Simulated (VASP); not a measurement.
Input of a VASP 6.6.1 run:

INCAR

```
SYSTEM = TcRu3
  ALGO = Normal
  EDIFF = 1E-6
  ENCUT = 500
  GGA = PS
  GGA_COMPAT = .False.
  ISIF = 2
  ISMEAR = 0
  LASPH = .True.
  LCHARG = .True.
  LELF = .True.
  LREAL = .False.
  LVHAR = .True.
  LWAVE = .False.
  NBANDS = 65
  NELM = 120
  PREC = Accurate
  SIGMA = 0.1
```

KPOINTS

```
k-points
0
Gamma
  5 5 6
  0 0 0
```

POSCAR

```
TcRu3
1.0
    5.4394430000      0.0000000000      0.0000000000
   -2.7197215000      4.7106958204      0.0000000000
    0.0000000000      0.0000000000      4.2770150000
Tc Ru
2 6
Direct
    0.3333333333      0.6666666667      0.7500000000
    0.6666666667      0.3333333333      0.2500000000
    0.1675205000      0.3350410000      0.2500000000
    0.1675205000      0.8324795000      0.2500000000
    0.3350410000      0.1675205000      0.7500000000
    0.6649590000      0.8324795000      0.2500000000
    0.8324795000      0.1675205000      0.7500000000
    0.8324795000      0.6649590000      0.7500000000
```

Potentials or basis: VASP PAW PBE potentials, release 64 (Tc_pv, Ru_pv).

Command:

```sh
$ cat potpaw_PBE.64/Tc_pv/POTCAR potpaw_PBE.64/Ru_pv/POTCAR > POTCAR
$ mpirun -np 1 vasp_std > vasp.out
```

Task: What does it give for the band gap on the k mesh?

Result: Zero (bands 55 and 56 overlap by 2.33 eV).

Task: Predict the pressure.

Result: -5.9 GPa.

Task: Estimate the largest force.

Result: 0.011 eV/Å.

Stress tensor (GPa, compression positive):
```
-7.02  0.00  0.00
 0.00 -7.02  0.00
 0.00  0.00 -3.71
```

Caveat: the cell stands under tension; the PAW data sets were made with another functional, which shifts forces and pressure a little.

Cost: the PBEsol single point behind this (8 atoms in its input) needed 1.9 min of wall time on one MPI rank of Intel Xeon Platinum 8375C (Ice Lake). The host was shared with other jobs.
